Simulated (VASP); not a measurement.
# HfBe2 (P6/mmm) in VASP: notebook

HfBe2 is run at these levels: PBEsol; tasks: single point, relaxation of volume and atoms at fixed shape.

Program: VASP 6.6.1. These are calculated values, not measurements. Logs are shortened: lines on timing, memory, paths and dates and some standing lists are left out, and cuts for length are marked.

### Step 1. The cell of the first run

It takes space group P6/mmm (No. 191, hexagonal). Conventional cell: a = 3.757 Å, b = 3.757 Å, c = 3.151 Å, α = 90.00°, β = 90.00°, γ = 120.00°. Within 3.5 Å of Hf (site symmetry 6/mmm) lie 12 Be at 2.68 Å and 2 Hf at 3.15 Å. Within 2.9 Å of Be (site symmetry -6m2) lie 3 Be at 2.17 Å and 6 Hf at 2.68 Å.

### Step 2. Single point, PBEsol

INCAR reads:

```
  PREC = Accurate
  ENCUT = 520
  EDIFF = 1E-6
  ISMEAR = -1
  SIGMA = 0.1
  LREAL = False
  LASPH = True
  NELM = 80
  ALGO = Normal
  ISIF = 2
  LWAVE = False
  LCHARG = False
  GGA = PS
  NBANDS = 14
```

KPOINTS reads:

```
Automatic mesh
0
Gamma
  13 13 14
```

POSCAR reads:

```
HfBe2
1.0
    3.7567623589      0.0000002869      0.0000000000
   -1.8783814279      3.2534514953      0.0000000000
    0.0000000000      0.0000000000      3.1508864992
Hf Be
1 2
Direct
    0.0000000000      0.0000000000      0.0000000000
    0.3333333333      0.6666666667      0.5000000000
    0.6666666667      0.3333333333      0.5000000000
```

Potentials or basis: VASP PAW PBE potentials, release 64 (Hf_pv, Be).

Command:

```
$ cat potpaw_PBE.64/Hf_pv/POTCAR potpaw_PBE.64/Be/POTCAR > POTCAR
$ mpirun -np 1 vasp_std > vasp.out
```

OUTCAR:

```text
PREC = Accurate
   ENCUT = 520
   EDIFF = 1E-6
   ISMEAR = -1
   LREAL = False
   LASPH = True
   NELM = 80
   ISIF = 2
   GGA = PS

 ion  position               nearest neighbor table
   1  0.000  0.000  0.000-   2 2.68   3 2.68   2 2.68   3 2.68   2 2.68   2 2.68   3 2.68   3 2.68
                             3 2.68   3 2.68   2 2.68   2 2.68
   2  0.333  0.667  0.500-   3 2.17   3 2.17   3 2.17   1 2.68   1 2.68   1 2.68   1 2.68   1 2.68
                             1 2.68
   3  0.667  0.333  0.500-   2 2.17   2 2.17   2 2.17   1 2.68   1 2.68   1 2.68   1 2.68   1 2.68
                             1 2.68

  LATTYP: Found a hexagonal cell.
 ALAT       =     3.7567623589
 C/A-ratio  =     0.8387239325

  Lattice vectors:

 A1 = (   3.7567623589,   0.0000002869,   0.0000000000)
 A2 = (  -1.8783814279,   3.2534514953,   0.0000000000)
 A3 = (   0.0000000000,   0.0000000000,   3.1508864992)

Analysis of symmetry for initial positions (statically):
=====================================================================
 Subroutine PRICEL returns:
 Original cell was already a primitive cell.

 Routine SETGRP: Setting up the symmetry group for a
 hexagonal supercell.

 Subroutine GETGRP returns: Found 24 space group operations
 (whereof 24 operations were pure point group operations)
 out of a pool of 24 trial point group operations.

The static configuration has the point symmetry D_6h.

Analysis of symmetry for dynamics (positions and initial velocities):
=====================================================================
 Subroutine PRICEL returns:
 Original cell was already a primitive cell.

 Routine SETGRP: Setting up the symmetry group for a
 hexagonal supercell.

 Subroutine GETGRP returns: Found 24 space group operations
 (whereof 24 operations were pure point group operations)
 out of a pool of 24 trial point group operations.

The dynamic configuration has the point symmetry D_6h.

 Subroutine INISYM returns: Found 24 space group operations
 (whereof 24 operations are pure point group operations),
 and found     1 'primitive' translations

----------------------------------------------------------------------------------------

                                     Primitive cell

  volume of cell :      38.5115

  direct lattice vectors                    reciprocal lattice vectors
     3.756762359  0.000000287  0.000000000     0.266186642  0.153682956  0.000000000
    -1.878381428  3.253451495  0.000000000    -0.000000023  0.307365872  0.000000000
     0.000000000  0.000000000  3.150886499     0.000000000  0.000000000  0.317371000

  length of vectors
     3.756762359  3.756762359  3.150886499     0.307365872  0.307365872  0.317371000

  position of ions in fractional coordinates (direct lattice)
     0.000000000  0.000000000  0.000000000
     0.333333333  0.666666667  0.500000000
     0.666666667  0.333333333  0.500000000

  ion indices of the primitive-cell ions
   primitive index   ion index
                 1           1
                 2           2
                 3           3

----------------------------------------------------------------------------------------

 KPOINTS: Automatic mesh

Automatic generation of k-mesh.
 Grid dimensions read from file:
 generate k-points for:   13   13   14

 Generating k-lattice:

  Cartesian coordinates                     Fractional coordinates (reciprocal lattice)
     0.020475896  0.011821766  0.000000000     0.076923077 -0.000000000  0.000000000
    -0.000000002  0.023643529  0.000000000    -0.000000000  0.076923077  0.000000000
     0.000000000  0.000000000  0.022669357     0.000000000  0.000000000  0.071428571

  Length of vectors
     0.023643529  0.023643529  0.022669357

  Shift w.r.t. Gamma in fractional coordinates (k-lattice)
     0.000000000  0.000000000  0.000000000

 Subroutine IBZKPT returns following result:
 ===========================================

 Found    168 irreducible k-points:

 Following reciprocal coordinates:
            Coordinates               Weight
  0.000000  0.000000  0.000000      1.000000
  0.076923  0.000000  0.000000      6.000000
  0.153846  0.000000  0.000000      6.000000
  0.230769  0.000000  0.000000      6.000000
  0.307692  0.000000  0.000000      6.000000
  0.384615  0.000000  0.000000      6.000000
[... 16 lines left out ...]
  0.076923  0.000000  0.071429     12.000000
  0.153846  0.000000  0.071429     12.000000
 [... further k-points ...]
   k-points           NKPTS =    168   k-points in BZ     NKDIM =    168   number of bands    NBANDS=     14
   number of dos      NEDOS =    301   number of ions     NIONS =      3
   total plane-waves  NPLWV =  18816
   dimension x,y,z NGX =    28 NGY =   28 NGZ =   24
   dimension x,y,z NGXF=    56 NGYF=   56 NGZF=   48
   ions per type =               1   2
   NGX,Y,Z   is equivalent  to a cutoff of  12.39, 12.39, 12.66 a.u.
   NGXF,Y,Z  is equivalent  to a cutoff of  24.78, 24.78, 25.33 a.u.
 SYSTEM =  unknown system
   PREC   = accura    normal or accurate (medium, high low for compatibility)
   ISTART =      0    job   : 0-new  1-cont  2-samecut
   ICHARG =      2    charge: 1-file 2-atom 10-const
   ISPIN  =      1    spin polarized calculation?
   LNONCOLLINEAR =      F non collinear calculations
   LSORBIT =      F    spin-orbit coupling
   LASPH  =      T    aspherical Exc in radial PAW
   ENCUT  =  520.0 eV  38.22 Ry    6.18 a.u.   6.99  6.99  5.86*2*pi/ulx,y,z
   NELM   =     80;   NELMIN=  2; NELMDL= -5     # of ELM steps
   EDIFF  = 0.1E-05   stopping-criterion for ELM
   LREAL  =      F    real-space projection
   EDIFFG = 0.1E-04   stopping-criterion for IOM
   NSW    =      0    number of steps for IOM
   IBRION =     -1    ionic relax: 0-MD 1-quasi-New 2-CG
   NFREE  =      0    steps in history (QN), initial steepest desc. (CG)
   ISIF   =      2    stress and relaxation
   ISYM   =      2    0-nonsym 1-usesym 2-fastsym
   POTIM  = 0.5000    time-step for ionic-motion
   TEBEG  =    0.0;   TEEND  =   0.0 temperature during run
   PSTRESS=    0.0 pullay stress
   NELECT =      14.0000    total number of electrons
   NUPDOWN=      -1.0000    fix difference up-down
   EMIN   =  10.00;   EMAX   =-10.00  energy-range for DOS
   EFERMI =   0.00;   METHOD = LEGACY
   ISMEAR =    -1;   SIGMA  =   0.10  broadening in eV -4-tet -1-fermi 0-gaus
   EFERMI_NEDOS =   21; number of points for ismear=-14 and -15
   IALGO  =     38    algorithm
   IMIX   =      4    mixing-type and parameters
     AMIX     =   0.40;   BMIX     =  1.00
     AMIX_MAG =   1.60;   BMIX_MAG =  1.00
  volume/ion in A,a.u.               =      12.84        86.63
  Fermi-wavevector in a.u.,A,eV,Ry     =   1.168388  2.207934 18.573740  1.365131
  Thomas-Fermi vector in A             =   2.304876
   LORBIT       =      0    0 simple, 1 ext, 2 COOP (PROOUT), +10 PAW based schemes
   GGA     = PS    functional components
   LHFCALC =     F    Hartree Fock is set to
   AEXX    =    0.0000 exact exchange contribution
   IVDW    =     0    specifies the selected vdW correction
   LEPSILON=     F    determine dielectric tensor
   LRPA    =     F    only Hartree local field effects (RPA)
 non-spin polarized calculation
  energy-cutoff  :      520.00
  volume of cell :       38.51
 maximum number of plane-waves:      1060
 NGX is ok and might be reduce to    28
   NGX = 13   NGY = 13   NGZ = 11

 number of electron      14.0000000 magnetization

 Free energy of the ion-electron system (eV)
  ---------------------------------------------------
  ext. energy  EPLUGINS =         0.00000000
  ---------------------------------------------------
  free energy    TOTEN  =       -19.01001170 eV

  energy without entropy =      -18.95532839  energy(sigma->0) =      -18.98267005

 E-fermi :   4.5415     XC(G=0): -11.0392

 val. band max:        4.5410872177   @ k =   0.1538   0.1538   0.5000
 cond. band min:       4.5474428611   @ k =   0.4615  -0.0000   0.0714
 fundamental gap:      0.0063556434
 Fermi energy:         4.5414995158

 k-point     1 :       0.0000    0.0000    0.0000
  band No.  band energies     occupation
      1     -25.2581      2.00000
      2     -25.2581      2.00000
      3     -24.9648      2.00000
      4      -3.5503      2.00000
      5       3.4840      1.99995
      6       3.4840      1.99995
      7       4.0791      1.98057
      8       8.4230      0.00000
      9       9.1994      0.00000
     10       9.1994      0.00000
     11      10.3225      0.00000
     12      10.3225      0.00000
     13      10.7660      0.00000
     14      13.1154      0.00000

 k-point     2 :       0.0769    0.0000    0.0000
  band No.  band energies     occupation
      1     -25.2654      2.00000
      2     -25.2599      2.00000
      3     -24.9640      2.00000
      4      -3.4579      2.00000
      5       3.3277      1.99999
      6       3.5437      1.99991
      7       4.0838      1.97964
      8       7.9516      0.00000
      9       9.1718      0.00000
     10       9.7739      0.00000
     11       9.9703      0.00000
     12      10.0926      0.00000
     13      11.0411      0.00000
     14      13.4624      0.00000

 k-point     3 :       0.1538    0.0000    0.0000
  band No.  band energies     occupation
      1     -25.2858      2.00000
      2     -25.2651      2.00000
      3     -24.9618      2.00000
      4      -3.1870      2.00000
      5       2.9160      2.00000
      6       3.7141      1.99949
      7       4.0864      1.97911
      8       7.3428      0.00000
      9       9.0968      0.00000
     10       9.2824      0.00000
     11       9.6167      0.00000
     12      10.6637      0.00000
     13      11.8236      0.00000
     14      14.0783      0.00000
[... 324 lines left out ...]
 k-point    23 :       0.0769    0.0000    0.0714
  band No.  band energies     occupation
      1     -25.2629      2.00000
      2     -25.2574      2.00000
      3     -24.9883      2.00000
      4      -3.3660      2.00000
      5       3.3917      1.99998
      6       3.6086      1.99982
      7       4.0767      1.98102
      8       7.6123      0.00000
      9       8.3980      0.00000
     10       9.1480      0.00000
     11      10.8283      0.00000
     12      10.9349      0.00000
     13      11.0732      0.00000
     14      13.2015      0.00000

 k-point    24 :       0.1538    0.0000    0.0714
  band No.  band energies     occupation
      1     -25.2832      2.00000
      2     -25.2625      2.00000
      3     -24.9860      2.00000
      4      -3.0957      2.00000
      5       2.9683      2.00000
      6       3.7644      1.99916
      7       4.1029      1.97540
      8       6.9440      0.00000
      9       8.2704      0.00000
     10       9.3880      0.00000
     11      10.4866      0.00000
     12      10.8279      0.00000
     13      11.7881      0.00000
     14      13.7271      0.00000

 [... further k-points ...]

------------------------ aborting loop because EDIFF is reached ----------------------------------------

  FORCE on cell =-STRESS in cart. coord.  units (eV):
  Direction    XX          YY          ZZ          XY          YZ          ZX
  --------------------------------------------------------------------------------------
  -------------------------------------------------------------------------------------
  Total        0.0586746      0.0586746     -0.0705567      0.0000000     -0.0000000      0.0000000
  in kB        2.4410122      2.4410122     -2.9353389      0.0000000     -0.0000000      0.0000000
  external PRESSURE =       0.6488952 kB  Pullay stress =       0.0000000 kB

 VOLUME and BASIS-vectors are now :
 -----------------------------------------------------------------------------
  energy-cutoff  :      520.00
  volume of cell :       38.51
      direct lattice vectors                 reciprocal lattice vectors
     3.756762359  0.000000287  0.000000000     0.266186642  0.153682956  0.000000000
    -1.878381428  3.253451495  0.000000000    -0.000000023  0.307365872  0.000000000
     0.000000000  0.000000000  3.150886499     0.000000000  0.000000000  0.317371000

 POSITION                                       TOTAL-FORCE (eV/Angst)
 -----------------------------------------------------------------------------------
      0.00000      0.00000      0.00000         0.000000      0.000000      0.000000
     -0.00000      2.16897      1.57544        -0.000000      0.000000      0.000000
      1.87838      1.08448      1.57544         0.000000     -0.000000     -0.000000
 -----------------------------------------------------------------------------------
    total drift:                               -0.000000      0.000000      0.000000

  FREE ENERGIE OF THE ION-ELECTRON SYSTEM (eV)
  ---------------------------------------------------
  free  energy   TOTEN  =       -19.0100117050 eV

  energy  without entropy=      -18.9553283882  energy(sigma->0) =      -18.98267005
```

Wall time 1.7 min (1 thread of Intel Xeon 8259CL, shared host); peak memory 0.22 GiB.

Results:

| Quantity | Value |
| --- | --- |
| Free energy | -19.0100 eV |
| Pressure | 0.1 GPa |
| Band gap on the k mesh | zero (bands 7 and 8 overlap by 2.79 eV) |

Stress tensor (GPa, compression positive):
```
 0.24  0.00  0.00
 0.00  0.24  0.00
 0.00  0.00 -0.29
```

Levels at points of the mesh, in eV from the Fermi level:
```
           k point  band 4  band 5  band 6  band 7  band 8  band 9  band 10  band 11
(0.00, 0.00, 0.00)   -8.09   -1.06   -1.06   -0.46    3.88    4.66     4.66     5.78
(0.00, 0.00, 0.50)   -4.87   -3.92    0.41    0.41    1.79    1.79     2.84     2.84
```

Caveat: the PAW data sets were made with another functional, which shifts forces and pressure a little; spin-orbit coupling is left out, which moves the levels of the heavy elements.

### Step 3. Relaxation of volume and atoms at fixed shape, PBEsol

This run uses another cell than the first one, of 13.07 Å³/atom.

INCAR reads:

```
SYSTEM = HfBe2
ALGO = Normal
EDIFF = 1E-6
EDIFFG = -0.01
ENCUT = 600
GGA = PS
IBRION = 2
ISIF = 8
ISMEAR = -1
LASPH = .True.
LCHARG = .False.
LREAL = .False.
LWAVE = .False.
NELM = 80
NSW = 80
PREC = Accurate
SIGMA = 0.1
```

KPOINTS reads:

```
k-points
0
Gamma
  13 13 14
  0 0 0
```

POSCAR reads:

```
HfBe2
1.0
    3.7795010000      0.0000000000      0.0000000000
   -1.8897510000      3.2731440000      0.0000000000
    0.0000000000      0.0000000000      3.1699580000
Hf Be
1 2
Direct
    0.0000000000      0.0000000000      0.0000000000
    0.3333333333      0.6666666667      0.5000000000
    0.6666666667      0.3333333333      0.5000000000
```

Potentials or basis: VASP PAW PBE potentials, release 64 (Hf_pv, Be).

Command:

```
$ cat potpaw_PBE.64/Hf_pv/POTCAR potpaw_PBE.64/Be/POTCAR > POTCAR
$ mpirun -np 1 vasp_std > vasp.out
```

Wall time 4.7 min (1 thread of Intel Xeon 8259CL, shared host); peak memory 0.26 GiB.

It converged, with:

```
Free energy                           : -19.0104 eV
Relaxed volume                        : 12.84 Å³/atom
Relaxed cell                          : a = 3.757 Å, b = 3.757 Å, c = 3.151 Å, α = 90.00°, β = 90.00°, γ = 120.00°
Space group after relaxing (to 0.1 Å) : P6/mmm (No. 191)
Energy gained by relaxing             : 1.6 meV/atom
Ionic steps                           : 3
Pressure after relaxing               : 0.0 GPa
Band gap on the k mesh                : zero (bands 7 and 8 overlap by 2.79 eV)
```

Stress tensor (GPa, compression positive):
```
 0.17  0.00  0.00
 0.00  0.17  0.00
 0.00  0.00 -0.35
```

Step by step:
```csv
step,energy change (eV),largest force (eV/Å),pressure (GPa),volume (Å³)
1,0.0000,0.0000,-2.26,39.22
2,-0.0036,0.0000,1.22,38.18
3,-0.0049,0.0000,0.00,38.53
```

Final structure:
```
Hf Be
1.0
     3.75723    0.00000    0.00000
    -1.87862    3.25386    0.00000
     0.00000    0.00000    3.15128
Hf Be
1 2
Cartesian
  0.0000 0.0000 0.0000
  0.0000 2.1692 1.5756
  1.8786 1.0846 1.5756
```

Levels at points of the mesh, in eV from the Fermi level:
```tsv
k point	band 4	band 5	band 6	band 7	band 8	band 9	band 10	band 11
(0.00, 0.00, 0.00)	-8.09	-1.06	-1.06	-0.46	3.88	4.66	4.66	5.78
(0.00, 0.00, 0.50)	-4.87	-3.93	0.41	0.41	1.79	1.79	2.84	2.84
```

Caveat: the PAW data sets were made with another functional, which shifts forces and pressure a little; spin-orbit coupling is left out, which moves the levels of the heavy elements.
